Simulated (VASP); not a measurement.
# ZrSeS (P3m1) in VASP: a series of runs, part 3 of 3

VASP 6.6.1. Earlier steps stand in the parts before.

### 4 Single point, r2SCAN+D4

This run uses another cell than the first one, of 28.35 Å³/atom.

File POSCAR:

```
ZrSeS
1.0
    3.8943955004      0.0000000000      0.0000000000
   -1.9471977502      3.3726453850      0.0000000000
    0.0000000000      0.0000000000      6.4748542537
Zr Se S
1 1 1
Direct
    0.6666666667      0.3333333333      0.0125100000
    0.3333333333      0.6666666667      0.7533780000
    0.0000000000      0.0000000000      0.2341120000
```

File INCAR.step1:

```
SYSTEM = ZrSeS
PREC = Accurate
ENCUT = 550
ISMEAR = 0
SIGMA = 0.01
LREAL = .False.
LASPH = .True.
NELM = 120
NBANDS = 19
GGA = PE
ALGO = Normal
EDIFF = 1E-5
LWAVE = .True.
LCHARG = .False.
GGA_COMPAT = .False.
```

File INCAR.step2:

```
SYSTEM = ZrSeS
PREC = Accurate
ENCUT = 550
EDIFF = 1E-6
ISMEAR = 0
SIGMA = 0.01
LREAL = .False.
LASPH = .True.
NELM = 120
ALGO = Normal
ISIF = 2
LWAVE = .False.
LCHARG = .False.
METAGGA = R2SCAN
LMIXTAU = .True.
IVDW = 13
VDW_S6 = 1.0
VDW_S8 = 0.6018749
VDW_A1 = 0.51559235
VDW_A2 = 5.77342911
NBANDS = 19
ISTART = 1
GGA_COMPAT = .False.
```

File KPOINTS:

```
Automatic mesh
0
Gamma
  6 6 4
  0 0 0
```

Potentials or basis: VASP PAW PBE potentials, release 64 (Zr_sv, Se, S).

Command:

```console
cat potpaw_PBE.64/Zr_sv/POTCAR potpaw_PBE.64/Se/POTCAR potpaw_PBE.64/S/POTCAR > POTCAR
cp INCAR.step1 INCAR
mpirun -np 1 vasp_std > vasp.out
cp INCAR.step2 INCAR
mpirun -np 1 vasp_std > vasp.out
```

OUTCAR:

```text
SYSTEM = ZrSeS
   PREC = Accurate
   ENCUT = 550
   EDIFF = 1E-6
   ISMEAR = 0
   LREAL = .False.
   LASPH = .True.
   NELM = 120
   ISIF = 2
   METAGGA = R2SCAN
   IVDW = 13
   ISTART = 1

 ion  position               nearest neighbor table
   1  0.667  0.333  0.013-   3 2.67   3 2.67   3 2.67   2 2.81   2 2.81   2 2.81
   2  0.333  0.667  0.753-   1 2.81   1 2.81   1 2.81
   3  0.000  0.000  0.234-   1 2.67   1 2.67   1 2.67

  LATTYP: Found a hexagonal cell.
 ALAT       =     3.8943955004
 C/A-ratio  =     1.6626082926

  Lattice vectors:

 A1 = (   3.8943955004,   0.0000000000,   0.0000000000)
 A2 = (  -1.9471977502,   3.3726453850,   0.0000000000)
 A3 = (   0.0000000000,   0.0000000000,   6.4748542537)

Analysis of symmetry for initial positions (statically):
=====================================================================
 Subroutine PRICEL returns:
 Original cell was already a primitive cell.

 Routine SETGRP: Setting up the symmetry group for a
 hexagonal supercell.

 Subroutine GETGRP returns: Found  6 space group operations
 (whereof  6 operations were pure point group operations)
 out of a pool of 24 trial point group operations.

The static configuration has the point symmetry C_3v.

Analysis of symmetry for dynamics (positions and initial velocities):
=====================================================================
 Subroutine PRICEL returns:
 Original cell was already a primitive cell.

 Routine SETGRP: Setting up the symmetry group for a
 hexagonal supercell.

 Subroutine GETGRP returns: Found  6 space group operations
 (whereof  6 operations were pure point group operations)
 out of a pool of 24 trial point group operations.

The dynamic configuration has the point symmetry C_3v.

 Subroutine INISYM returns: Found  6 space group operations
 (whereof  6 operations are pure point group operations),
 and found     1 'primitive' translations

----------------------------------------------------------------------------------------

                                     Primitive cell

  volume of cell :      85.0434

  direct lattice vectors                    reciprocal lattice vectors
     3.894395500  0.000000000  0.000000000     0.256779261  0.148251578  0.000000000
    -1.947197750  3.372645385  0.000000000     0.000000000  0.296503156  0.000000000
     0.000000000  0.000000000  6.474854254     0.000000000  0.000000000  0.154443631

  length of vectors
     3.894395500  3.894395456  6.474854254     0.296503152  0.296503156  0.154443631

  position of ions in fractional coordinates (direct lattice)
     0.666666667  0.333333333  0.012510000
     0.333333333  0.666666667  0.753378000
     0.000000000  0.000000000  0.234112000

  ion indices of the primitive-cell ions
   primitive index   ion index
                 1           1
                 2           2
                 3           3

----------------------------------------------------------------------------------------

 KPOINTS: Automatic mesh

Automatic generation of k-mesh.
 Grid dimensions read from file:
 generate k-points for:    6    6    4

 Generating k-lattice:

  Cartesian coordinates                     Fractional coordinates (reciprocal lattice)
     0.042796544  0.024708596  0.000000000     0.166666667  0.000000000  0.000000000
     0.000000000  0.049417193  0.000000000     0.000000000  0.166666667  0.000000000
     0.000000000  0.000000000  0.038610908     0.000000000  0.000000000  0.250000000

  Length of vectors
     0.049417192  0.049417193  0.038610908

  Shift w.r.t. Gamma in fractional coordinates (k-lattice)
     0.000000000  0.000000000  0.000000000

 Subroutine IBZKPT returns following result:
 ===========================================

 Found     24 irreducible k-points:

 Following reciprocal coordinates:
            Coordinates               Weight
  0.000000  0.000000  0.000000      1.000000
  0.166667 -0.000000  0.000000      6.000000
  0.333333  0.000000  0.000000      6.000000
  0.500000  0.000000  0.000000      3.000000
  0.166667  0.166667  0.000000      6.000000
  0.333333  0.166667  0.000000     12.000000
[... 16 lines left out ...]
  0.333333  0.166667  0.500000     12.000000
  0.333333  0.333333  0.500000      2.000000
   k-points           NKPTS =     24   k-points in BZ     NKDIM =     24   number of bands    NBANDS=     19
   number of dos      NEDOS =    301   number of ions     NIONS =      3
   total plane-waves  NPLWV =  45000
   dimension x,y,z NGX =    30 NGY =   30 NGZ =   50
   dimension x,y,z NGXF=    60 NGYF=   60 NGZF=  100
   ions per type =               1   1   1
   NGX,Y,Z   is equivalent  to a cutoff of  12.81, 12.81, 12.84 a.u.
   NGXF,Y,Z  is equivalent  to a cutoff of  25.61, 25.61, 25.68 a.u.
 SYSTEM =  ZrSeS
   PREC   = accura    normal or accurate (medium, high low for compatibility)
   ISTART =      1    job   : 0-new  1-cont  2-samecut
   ICHARG =      0    charge: 1-file 2-atom 10-const
   ISPIN  =      1    spin polarized calculation?
   LNONCOLLINEAR =      F non collinear calculations
   LSORBIT =      F    spin-orbit coupling
   LASPH  =      T    aspherical Exc in radial PAW
   ENCUT  =  550.0 eV  40.42 Ry    6.36 a.u.   7.45  7.45 12.38*2*pi/ulx,y,z
   NELM   =    120;   NELMIN=  2; NELMDL=  0     # of ELM steps
   EDIFF  = 0.1E-05   stopping-criterion for ELM
   LREAL  =      F    real-space projection
   EDIFFG = 0.1E-04   stopping-criterion for IOM
   NSW    =      0    number of steps for IOM
   IBRION =     -1    ionic relax: 0-MD 1-quasi-New 2-CG
   NFREE  =      0    steps in history (QN), initial steepest desc. (CG)
   ISIF   =      2    stress and relaxation
   ISYM   =      2    0-nonsym 1-usesym 2-fastsym
   POTIM  = 0.5000    time-step for ionic-motion
   TEBEG  =    0.0;   TEEND  =   0.0 temperature during run
   PSTRESS=    0.0 pullay stress
   NELECT =      24.0000    total number of electrons
   NUPDOWN=      -1.0000    fix difference up-down
   EMIN   =  10.00;   EMAX   =-10.00  energy-range for DOS
   EFERMI =   0.00;   METHOD = LEGACY
   ISMEAR =     0;   SIGMA  =   0.01  broadening in eV -4-tet -1-fermi 0-gaus
   EFERMI_NEDOS =   21; number of points for ismear=-14 and -15
   IALGO  =     38    algorithm
   IMIX   =      4    mixing-type and parameters
     AMIX     =   0.40;   BMIX     =  1.00
     AMIX_MAG =   1.60;   BMIX_MAG =  1.00
  volume/ion in A,a.u.               =      28.35       191.30
  Fermi-wavevector in a.u.,A,eV,Ry     =   1.073820  2.029226 15.688747  1.153090
  Thomas-Fermi vector in A             =   2.209631
   LORBIT       =      0    0 simple, 1 ext, 2 COOP (PROOUT), +10 PAW based schemes
   METAGGA = R2SCAN    functional components
   LHFCALC =     F    Hartree Fock is set to
   AEXX    =    0.0000 exact exchange contribution
   IVDW    =    13    specifies the selected vdW correction
   LEPSILON=     F    determine dielectric tensor
   LRPA    =     F    only Hartree local field effects (RPA)
 non-spin polarized calculation
 Gauss-broadening in eV      SIGMA  =   0.01
  energy-cutoff  :      550.00
  volume of cell :       85.04
 maximum number of plane-waves:      2539
 NGX is ok and might be reduce to    30
   NGX = 15   NGY = 15   NGZ = 25

 number of electron      23.9999997 magnetization

 Free energy of the ion-electron system (eV)
  ---------------------------------------------------
  ext. energy  EPLUGINS =         0.00000000
  ---------------------------------------------------
  free energy    TOTEN  =       -49.88720323 eV

  energy without entropy =      -49.88720323  energy(sigma->0) =      -49.88720323

 E-fermi :   2.7749     XC(G=0):  -9.2463

 val. band max:        2.7046985303   @ k =   0.0000   0.0000   0.0000
 cond. band min:       3.8068655966   @ k =   0.5000   0.0000   0.5000
 fundamental gap:      1.1021670664
 Fermi energy:         2.7748503910

 k-point     1 :       0.0000    0.0000    0.0000
  band No.  band energies     occupation
      1     -48.6163      2.00000
      2     -25.8747      2.00000
      3     -25.7883      2.00000
      4     -25.7883      2.00000
      5     -10.1499      2.00000
      6      -9.1400      2.00000
[... 11 lines left out ...]
     18       7.8843      0.00000
     19       8.7552      0.00000
[... 489 lines left out ...]
      3     -25.8746      2.00000
      4     -25.8429      2.00000
      5      -9.2955      2.00000
      6      -9.0581      2.00000
[... 11 lines left out ...]
     18      10.7062      0.00000
     19      10.9804      0.00000

------------------------ aborting loop because EDIFF is reached ----------------------------------------

  DFT-D4 for vdW energy calculation

  Edisp (eV):   -0.26853

  FORCE on cell =-STRESS in cart. coord.  units (eV):
  Direction    XX          YY          ZZ          XY          YZ          ZX
  --------------------------------------------------------------------------------------
  -------------------------------------------------------------------------------------
  Total      -4.55689    -4.55689    -3.94697     0.00000     0.00000    -0.00000
  in kB     -85.84963   -85.84963   -74.35896     0.00000     0.00000    -0.00000
  external pressure =      -82.02 kB  Pullay stress =        0.00 kB

 VOLUME and BASIS-vectors are now :
 -----------------------------------------------------------------------------
  energy-cutoff  :      550.00
  volume of cell :       85.04
      direct lattice vectors                 reciprocal lattice vectors
     3.894395500  0.000000000  0.000000000     0.256779261  0.148251578  0.000000000
    -1.947197750  3.372645385  0.000000000     0.000000000  0.296503156  0.000000000
     0.000000000  0.000000000  6.474854254     0.000000000  0.000000000  0.154443631

 POSITION                                       TOTAL-FORCE (eV/Angst)
 -----------------------------------------------------------------------------------
      1.94720      1.12422      0.08100         0.000000      0.000000     -0.026289
     -0.00000      2.24843      4.87801        -0.000000      0.000000      1.142800
      0.00000      0.00000      1.51584         0.000000     -0.000000     -1.116511
 -----------------------------------------------------------------------------------
    total drift:                               -0.000000      0.000000      0.000049

  FREE ENERGIE OF THE ION-ELECTRON SYSTEM (eV)
  ---------------------------------------------------
  free  energy   TOTEN  =       -50.1557377516 eV

  energy  without entropy=      -50.1557377516  energy(sigma->0) =      -50.15573775
```

It took 5.9 min on 1 thread of AMD EPYC 7R13, shared host; peak memory 0.21 GiB.

Results:

- Free energy: -50.1557 eV
- Pressure: -8.2 GPa
- Largest force: 1.143 eV/Å
- Band gap on the k mesh: 1.10 eV (least direct gap 1.58 eV)
- Dispersion energy per atom: -0.090 eV

Forces in eV/Å, atoms in the order of the input:
```
Zr   0.000  0.000 -0.026
Se   0.000  0.000  1.143
S    0.000  0.000 -1.117
```

Stress tensor (GPa, compression positive):
```
-8.58  0.00  0.00
 0.00 -8.58  0.00
 0.00  0.00 -7.44
```

Caveat: the cell stands under tension; the PAW data sets were made with another functional, which shifts forces and pressure a little. A k mesh can miss the band edges.

### 5 Summary

| cell | gap on the mesh (eV) | pressure (GPa) | largest force (eV/Å) |
| --- | --- | --- | --- |
| a = 3.799, b = 3.799, c = 6.317 Å, angles 90.0, 90.0, 120.0°, 3 atoms | 1.04 | -3.7 | 0.45 |
| a = 3.847, b = 3.847, c = 6.397 Å, angles 90.0, 90.0, 120.0°, 3 atoms | 1.08 | -6.2 | 0.82 |
| a = 3.894, b = 3.894, c = 6.475 Å, angles 90.0, 90.0, 120.0°, 3 atoms | 1.10 | -8.2 | 1.14 |

Alike in all rows: task single point; level r2SCAN+D4; potentials or basis VASP PAW PBE potentials, release 64 (Zr_sv, Se, S); no spin polarisation; k mesh 6 × 6 × 4; cutoff (eV) 550; smearing gaussian 0.01 eV.

Caveats: the cell stands under tension; the PAW data sets were made with another functional, which shifts forces and pressure a little.

Total energies depend on the potentials used, so only differences within one code and one set of settings carry meaning.
